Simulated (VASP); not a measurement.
# YRh (Pm-3m) in VASP: a series of runs

YRh is run at these levels: PBEsol; tasks: single point, relaxation of cell and atoms.

All numbers are computed with VASP 6.6.1; they aren't measurements. Logs are shortened: lines on timing, memory, paths and dates and some standing lists are left out, and cuts for length are marked.

### 1 The cell of the first run

The structure is cubic, space group Pm-3m (No. 221). The conventional cell has a = 3.384 Å, b = 3.384 Å, c = 3.384 Å, α = 90.00°, β = 90.00°, γ = 90.00°. Y (site symmetry m-3m) has 8 Rh at 2.93 Å and 6 Y at 3.38 Å within 3.9 Å. Rh (site symmetry m-3m) has 8 Y at 2.93 Å and 6 Rh at 3.38 Å within 3.9 Å.

### 2 Single point, PBEsol

Input file INCAR:

```
ALGO = Normal
EDIFF = 1E-6
ENCUT = 520
GGA = PS
ISIF = 2
ISMEAR = -1
LASPH = True
LCHARG = False
LREAL = False
LWAVE = False
NBANDS = 20
NELM = 100
PREC = Accurate
SIGMA = 0.1
```

Input file KPOINTS:

```
k-points
0
Gamma
  14 14 14
```

Input file POSCAR:

```
YRh
1.0
    3.3835649597      0.0000000000      0.0000000000
    0.0000000000      3.3835649597      0.0000000000
    0.0000000000      0.0000000000      3.3835649597
Y Rh
1 1
Direct
    0.5000000000      0.5000000000      0.5000000000
    0.0000000000      0.0000000000      0.0000000000
```

Potentials or basis: VASP PAW PBE potentials, release 64 (Y_sv, Rh_pv).

Started as:

```sh
cat potpaw_PBE.64/Y_sv/POTCAR potpaw_PBE.64/Rh_pv/POTCAR > POTCAR
mpirun -np 1 vasp_std > vasp.out
```

OUTCAR:

```text
EDIFF = 1E-6
   ENCUT = 520
   GGA = PS
   ISIF = 2
   ISMEAR = -1
   LASPH = True
   LREAL = False
   NELM = 100
   PREC = Accurate

 ion  position               nearest neighbor table
   1  0.500  0.500  0.500-   2 2.93   2 2.93   2 2.93   2 2.93   2 2.93   2 2.93   2 2.93   2 2.93

   2  0.000  0.000  0.000-   1 2.93   1 2.93   1 2.93   1 2.93   1 2.93   1 2.93   1 2.93   1 2.93

  LATTYP: Found a simple cubic cell.
 ALAT       =     3.3835649597

  Lattice vectors:

 A1 = (   3.3835649597,   0.0000000000,   0.0000000000)
 A2 = (   0.0000000000,   3.3835649597,   0.0000000000)
 A3 = (   0.0000000000,   0.0000000000,   3.3835649597)

Analysis of symmetry for initial positions (statically):
=====================================================================
 Subroutine PRICEL returns:
 Original cell was already a primitive cell.

 Routine SETGRP: Setting up the symmetry group for a
 simple cubic supercell.

 Subroutine GETGRP returns: Found 48 space group operations
 (whereof 48 operations were pure point group operations)
 out of a pool of 48 trial point group operations.

The static configuration has the point symmetry O_h .

Analysis of symmetry for dynamics (positions and initial velocities):
=====================================================================
 Subroutine PRICEL returns:
 Original cell was already a primitive cell.

 Routine SETGRP: Setting up the symmetry group for a
 simple cubic supercell.

 Subroutine GETGRP returns: Found 48 space group operations
 (whereof 48 operations were pure point group operations)
 out of a pool of 48 trial point group operations.

The dynamic configuration has the point symmetry O_h .

 Subroutine INISYM returns: Found 48 space group operations
 (whereof 48 operations are pure point group operations),
 and found     1 'primitive' translations

----------------------------------------------------------------------------------------

                                     Primitive cell

  volume of cell :      38.7368

  direct lattice vectors                    reciprocal lattice vectors
     3.383564960  0.000000000  0.000000000     0.295546269  0.000000000  0.000000000
     0.000000000  3.383564960  0.000000000     0.000000000  0.295546269  0.000000000
     0.000000000  0.000000000  3.383564960     0.000000000  0.000000000  0.295546269

  length of vectors
     3.383564960  3.383564960  3.383564960     0.295546269  0.295546269  0.295546269

  position of ions in fractional coordinates (direct lattice)
     0.500000000  0.500000000  0.500000000
     0.000000000  0.000000000  0.000000000

  ion indices of the primitive-cell ions
   primitive index   ion index
                 1           1
                 2           2

----------------------------------------------------------------------------------------

 KPOINTS: k-points

Automatic generation of k-mesh.
 Grid dimensions read from file:
 generate k-points for:   14   14   14

 Generating k-lattice:

  Cartesian coordinates                     Fractional coordinates (reciprocal lattice)
     0.021110448  0.000000000  0.000000000     0.071428571  0.000000000  0.000000000
     0.000000000  0.021110448  0.000000000     0.000000000  0.071428571  0.000000000
     0.000000000  0.000000000  0.021110448     0.000000000  0.000000000  0.071428571

  Length of vectors
     0.021110448  0.021110448  0.021110448

  Shift w.r.t. Gamma in fractional coordinates (k-lattice)
     0.000000000  0.000000000  0.000000000

 Subroutine IBZKPT returns following result:
 ===========================================

 Found    120 irreducible k-points:

 Following reciprocal coordinates:
            Coordinates               Weight
  0.000000  0.000000  0.000000      1.000000
  0.071429  0.000000  0.000000      6.000000
  0.142857  0.000000  0.000000      6.000000
  0.214286  0.000000  0.000000      6.000000
  0.285714  0.000000  0.000000      6.000000
  0.357143  0.000000  0.000000      6.000000
[... 16 lines left out ...]
  0.285714  0.214286  0.000000     24.000000
  0.357143  0.214286  0.000000     24.000000
 [... further k-points ...]
   k-points           NKPTS =    120   k-points in BZ     NKDIM =    120   number of bands    NBANDS=     20
   number of dos      NEDOS =    301   number of ions     NIONS =      2
   total plane-waves  NPLWV =  21952
   dimension x,y,z NGX =    28 NGY =   28 NGZ =   28
   dimension x,y,z NGXF=    56 NGYF=   56 NGZF=   56
   ions per type =               1   1
   NGX,Y,Z   is equivalent  to a cutoff of  13.76, 13.76, 13.76 a.u.
   NGXF,Y,Z  is equivalent  to a cutoff of  27.51, 27.51, 27.51 a.u.
 SYSTEM =  unknown system
   PREC   = accura    normal or accurate (medium, high low for compatibility)
   ISTART =      0    job   : 0-new  1-cont  2-samecut
   ICHARG =      2    charge: 1-file 2-atom 10-const
   ISPIN  =      1    spin polarized calculation?
   LNONCOLLINEAR =      F non collinear calculations
   LSORBIT =      F    spin-orbit coupling
   LASPH  =      T    aspherical Exc in radial PAW
   ENCUT  =  520.0 eV  38.22 Ry    6.18 a.u.   6.29  6.29  6.29*2*pi/ulx,y,z
   NELM   =    100;   NELMIN=  2; NELMDL= -5     # of ELM steps
   EDIFF  = 0.1E-05   stopping-criterion for ELM
   LREAL  =      F    real-space projection
   EDIFFG = 0.1E-04   stopping-criterion for IOM
   NSW    =      0    number of steps for IOM
   IBRION =     -1    ionic relax: 0-MD 1-quasi-New 2-CG
   NFREE  =      0    steps in history (QN), initial steepest desc. (CG)
   ISIF   =      2    stress and relaxation
   ISYM   =      2    0-nonsym 1-usesym 2-fastsym
   POTIM  = 0.5000    time-step for ionic-motion
   TEBEG  =    0.0;   TEEND  =   0.0 temperature during run
   PSTRESS=    0.0 pullay stress
   NELECT =      26.0000    total number of electrons
   NUPDOWN=      -1.0000    fix difference up-down
   EMIN   =  10.00;   EMAX   =-10.00  energy-range for DOS
   EFERMI =   0.00;   METHOD = LEGACY
   ISMEAR =    -1;   SIGMA  =   0.10  broadening in eV -4-tet -1-fermi 0-gaus
   EFERMI_NEDOS =   21; number of points for ismear=-14 and -15
   IALGO  =     38    algorithm
   IMIX   =      4    mixing-type and parameters
     AMIX     =   0.40;   BMIX     =  1.00
     AMIX_MAG =   1.60;   BMIX_MAG =  1.00
  volume/ion in A,a.u.               =      19.37       130.70
  Fermi-wavevector in a.u.,A,eV,Ry     =   1.433369  2.708675 27.953816  2.054548
  Thomas-Fermi vector in A             =   2.552895
   LORBIT       =      0    0 simple, 1 ext, 2 COOP (PROOUT), +10 PAW based schemes
   GGA     = PS    functional components
   LHFCALC =     F    Hartree Fock is set to
   AEXX    =    0.0000 exact exchange contribution
   IVDW    =     0    specifies the selected vdW correction
   LEPSILON=     F    determine dielectric tensor
   LRPA    =     F    only Hartree local field effects (RPA)
 non-spin polarized calculation
  energy-cutoff  :      520.00
  volume of cell :       38.74
 maximum number of plane-waves:      1064
 NGX is ok and might be reduce to    28
   NGX = 13   NGY = 13   NGZ = 13

 number of electron      26.0000004 magnetization

 Free energy of the ion-electron system (eV)
  ---------------------------------------------------
  ext. energy  EPLUGINS =         0.00000000
  ---------------------------------------------------
  free energy    TOTEN  =       -16.58781586 eV

  energy without entropy =      -16.55345522  energy(sigma->0) =      -16.57063554

 E-fermi :   6.7675     XC(G=0): -11.9508

 val. band max:        6.7531250290   @ k =   0.5000   0.3571   0.2143
 cond. band min:       6.7887365837   @ k =   0.5000   0.5000   0.3571
 fundamental gap:      0.0356115547
 Fermi energy:         6.7674712548

 k-point     1 :       0.0000    0.0000    0.0000
  band No.  band energies     occupation
      1     -39.1376      2.00000
      2     -39.1376      2.00000
      3     -39.1376      2.00000
      4     -35.2129      2.00000
      5     -15.0332      2.00000
      6     -15.0332      2.00000
[... 12 lines left out ...]
     19      14.8577      0.00000
     20      14.8577      0.00000

 k-point     2 :       0.0714    0.0000    0.0000
  band No.  band energies     occupation
      1     -39.1397      2.00000
      2     -39.1375      2.00000
      3     -39.1375      2.00000
      4     -35.2098      2.00000
      5     -15.0650      2.00000
      6     -15.0317      2.00000
[... 12 lines left out ...]
     19      14.5722      0.00000
     20      15.4225      0.00000

 k-point     3 :       0.1429    0.0000    0.0000
  band No.  band energies     occupation
      1     -39.1455      2.00000
      2     -39.1370      2.00000
      3     -39.1370      2.00000
      4     -35.2012      2.00000
      5     -15.1530      2.00000
      6     -15.0272      2.00000
[... 12 lines left out ...]
     19      13.9121      0.00000
     20      16.5089      0.00000

 k-point     4 :       0.2143    0.0000    0.0000
  band No.  band energies     occupation
      1     -39.1540      2.00000
      2     -39.1364      2.00000
      3     -39.1364      2.00000
      4     -35.1887      2.00000
      5     -15.2772      2.00000
      6     -15.0208      2.00000
[... 12 lines left out ...]
     19      13.2699      0.00000
     20      17.7313      0.00000

 k-point     5 :       0.2857    0.0000    0.0000
  band No.  band energies     occupation
      1     -39.1632      2.00000
      2     -39.1357      2.00000
      3     -39.1357      2.00000
      4     -35.1748      2.00000
      5     -15.4115      2.00000
      6     -15.0136      2.00000
[... 12 lines left out ...]
     19      13.0112      0.00000
     20      19.0024      0.00000
[... 353 lines left out ...]
      6     -15.1019      2.00000
[... 12 lines left out ...]
     19      13.9485      0.00000
     20      19.3711      0.00000

 k-point    22 :       0.2143    0.2143    0.0000
  band No.  band energies     occupation
      1     -39.1534      2.00000
      2     -39.1495      2.00000
      3     -39.1352      2.00000
      4     -35.1691      2.00000
      5     -15.2719      2.00000
      6     -15.2281      2.00000
[... 12 lines left out ...]
     19      14.2940      0.00000
     20      16.5602      0.00000

 k-point    23 :       0.2857    0.2143    0.0000
  band No.  band energies     occupation
      1     -39.1604      2.00000
      2     -39.1497      2.00000
      3     -39.1345      2.00000
      4     -35.1579      2.00000
      5     -15.3798      2.00000
      6     -15.2312      2.00000
[... 12 lines left out ...]
     19      13.9536      0.00000
     20      17.0206      0.00000

 k-point    24 :       0.3571    0.2143    0.0000
  band No.  band energies     occupation
      1     -39.1679      2.00000
      2     -39.1486      2.00000
      3     -39.1339      2.00000
      4     -35.1477      2.00000
      5     -15.4891      2.00000
      6     -15.2192      2.00000
[... 12 lines left out ...]
     19      13.7384      0.00000
     20      17.6114      0.00000

 [... further k-points ...]
[... 5 lines left out ...]
  --------------------------------------------------------------------------------------
  -------------------------------------------------------------------------------------
  Total       -0.0361498     -0.0361498     -0.0361498      0.0000000      0.0000000      0.0000000
  in kB       -1.4951778     -1.4951778     -1.4951778      0.0000000      0.0000000      0.0000000
  external PRESSURE =      -1.4951778 kB  Pullay stress =       0.0000000 kB

 VOLUME and BASIS-vectors are now :
 -----------------------------------------------------------------------------
  energy-cutoff  :      520.00
  volume of cell :       38.74
      direct lattice vectors                 reciprocal lattice vectors
     3.383564960  0.000000000  0.000000000     0.295546269  0.000000000  0.000000000
     0.000000000  3.383564960  0.000000000     0.000000000  0.295546269  0.000000000
     0.000000000  0.000000000  3.383564960     0.000000000  0.000000000  0.295546269

 POSITION                                       TOTAL-FORCE (eV/Angst)
 -----------------------------------------------------------------------------------
      1.69178      1.69178      1.69178         0.000000      0.000000      0.000000
      0.00000      0.00000      0.00000         0.000000      0.000000      0.000000
 -----------------------------------------------------------------------------------
    total drift:                               -0.000000      0.000000      0.000000

  FREE ENERGIE OF THE ION-ELECTRON SYSTEM (eV)
  ---------------------------------------------------
  free  energy   TOTEN  =       -16.5878158628 eV

  energy  without entropy=      -16.5534552220  energy(sigma->0) =      -16.57063554
```

Wall time 34 s (1 thread of Intel Xeon 6975P-C (Granite Rapids), shared host); peak memory 0.24 GiB.

Results:

| Property | Result |
| --- | --- |
| Free energy | -16.5878 eV |
| Pressure | -0.1 GPa |
| Band gap on the k mesh | zero (bands 13 and 14 overlap by 0.89 eV) |

Caveat: the PAW data sets were made with another functional, which shifts forces and pressure a little.

### 3 Relaxation of cell and atoms, PBEsol

This run uses another cell than the first one, of 19.77 Å³/atom.

Input file INCAR:

```
  PREC = Accurate
  ENCUT = 600
  EDIFF = 1E-6
  ISMEAR = -1
  SIGMA = 0.1
  LREAL = False
  LASPH = True
  NELM = 80
  ALGO = Normal
  ISIF = 3
  LWAVE = False
  LCHARG = False
  GGA = PS
  IBRION = 2
  NSW = 100
  EDIFFG = -0.002
```

Input file KPOINTS:

```
Automatic mesh
0
Gamma
  14 14 14
```

Input file POSCAR:

```
YRh
1.0
    3.4070000000      0.0000000000      0.0000000000
    0.0000000000      3.4070000000      0.0000000000
    0.0000000000      0.0000000000      3.4070000000
Y Rh
1 1
Direct
    0.5000000000      0.5000000000      0.5000000000
    0.0000000000      0.0000000000      0.0000000000
```

Potentials or basis: VASP PAW PBE potentials, release 64 (Y_sv, Rh_pv).

Started as:

```sh
cat potpaw_PBE.64/Y_sv/POTCAR potpaw_PBE.64/Rh_pv/POTCAR > POTCAR
mpirun -np 1 vasp_std > vasp.out
```

Run time: 2.1 min. Hardware: 1 thread of Intel Xeon 6975P-C (Granite Rapids), shared host; peak memory 0.27 GiB.

Results (log left out):

- Free energy: -16.5886 eV
- Relaxed volume: 19.34 Å³/atom
- Relaxed cell: a = 3.382 Å, b = 3.382 Å, c = 3.382 Å, α = 90.00°, β = 90.00°, γ = 90.00°
- Space group after relaxing (to 0.1 Å): Pm-3m (No. 221)
- Energy gained by relaxing: 3.6 meV/atom
- Ionic steps: 6
- Pressure after relaxing: 0.0 GPa
- Band gap on the k mesh: zero (bands 13 and 14 overlap by 0.89 eV)

Step by step:
| step | energy change (eV) | largest force (eV/Å) | pressure (GPa) | volume (Å³) |
| --- | --- | --- | --- | --- |
| 1 | 0.0000 | 0.0000 | -2.57 | 39.55 |
| 2 | 0.0016 | 0.0000 | 3.08 | 37.76 |
| 3 | -0.0071 | 0.0000 | -0.03 | 38.68 |
| 4 | -0.0071 | 0.0000 | 0.05 | 38.67 |
| 5 | -0.0071 | 0.0000 | -0.06 | 38.69 |
| 6 | -0.0071 | 0.0000 | 0.00 | 38.68 |

Final structure:
```xyz
2
Lattice="3.3819 0.0000 0.0000 0.0000 3.3819 0.0000 0.0000 0.0000 3.3819" Properties=species:S:1:pos:R:3 pbc="T T T"
Y     1.6909    1.6909    1.6909
Rh    0.0000    0.0000    0.0000
```

Levels at points of the mesh, in eV from the Fermi level:
```tsv
k point	band 11	band 12	band 13	band 14	band 15	band 16
(0.00, 0.00, 0.00)	-1.69	-1.69	-1.69	2.28	2.28	6.09
(0.50, 0.00, 0.00)	-1.83	-1.83	-1.34	0.36	0.49	2.38
(0.50, 0.50, 0.00)	-2.69	-0.67	0.27	1.89	1.89	2.98
(0.50, 0.50, 0.50)	-1.05	-1.05	-1.05	-0.62	-0.62	5.08
```

Caveat: the PAW data sets were made with another functional, which shifts forces and pressure a little.

The gap in the log of VASP goes by the Fermi energy; the results here count the filled bands.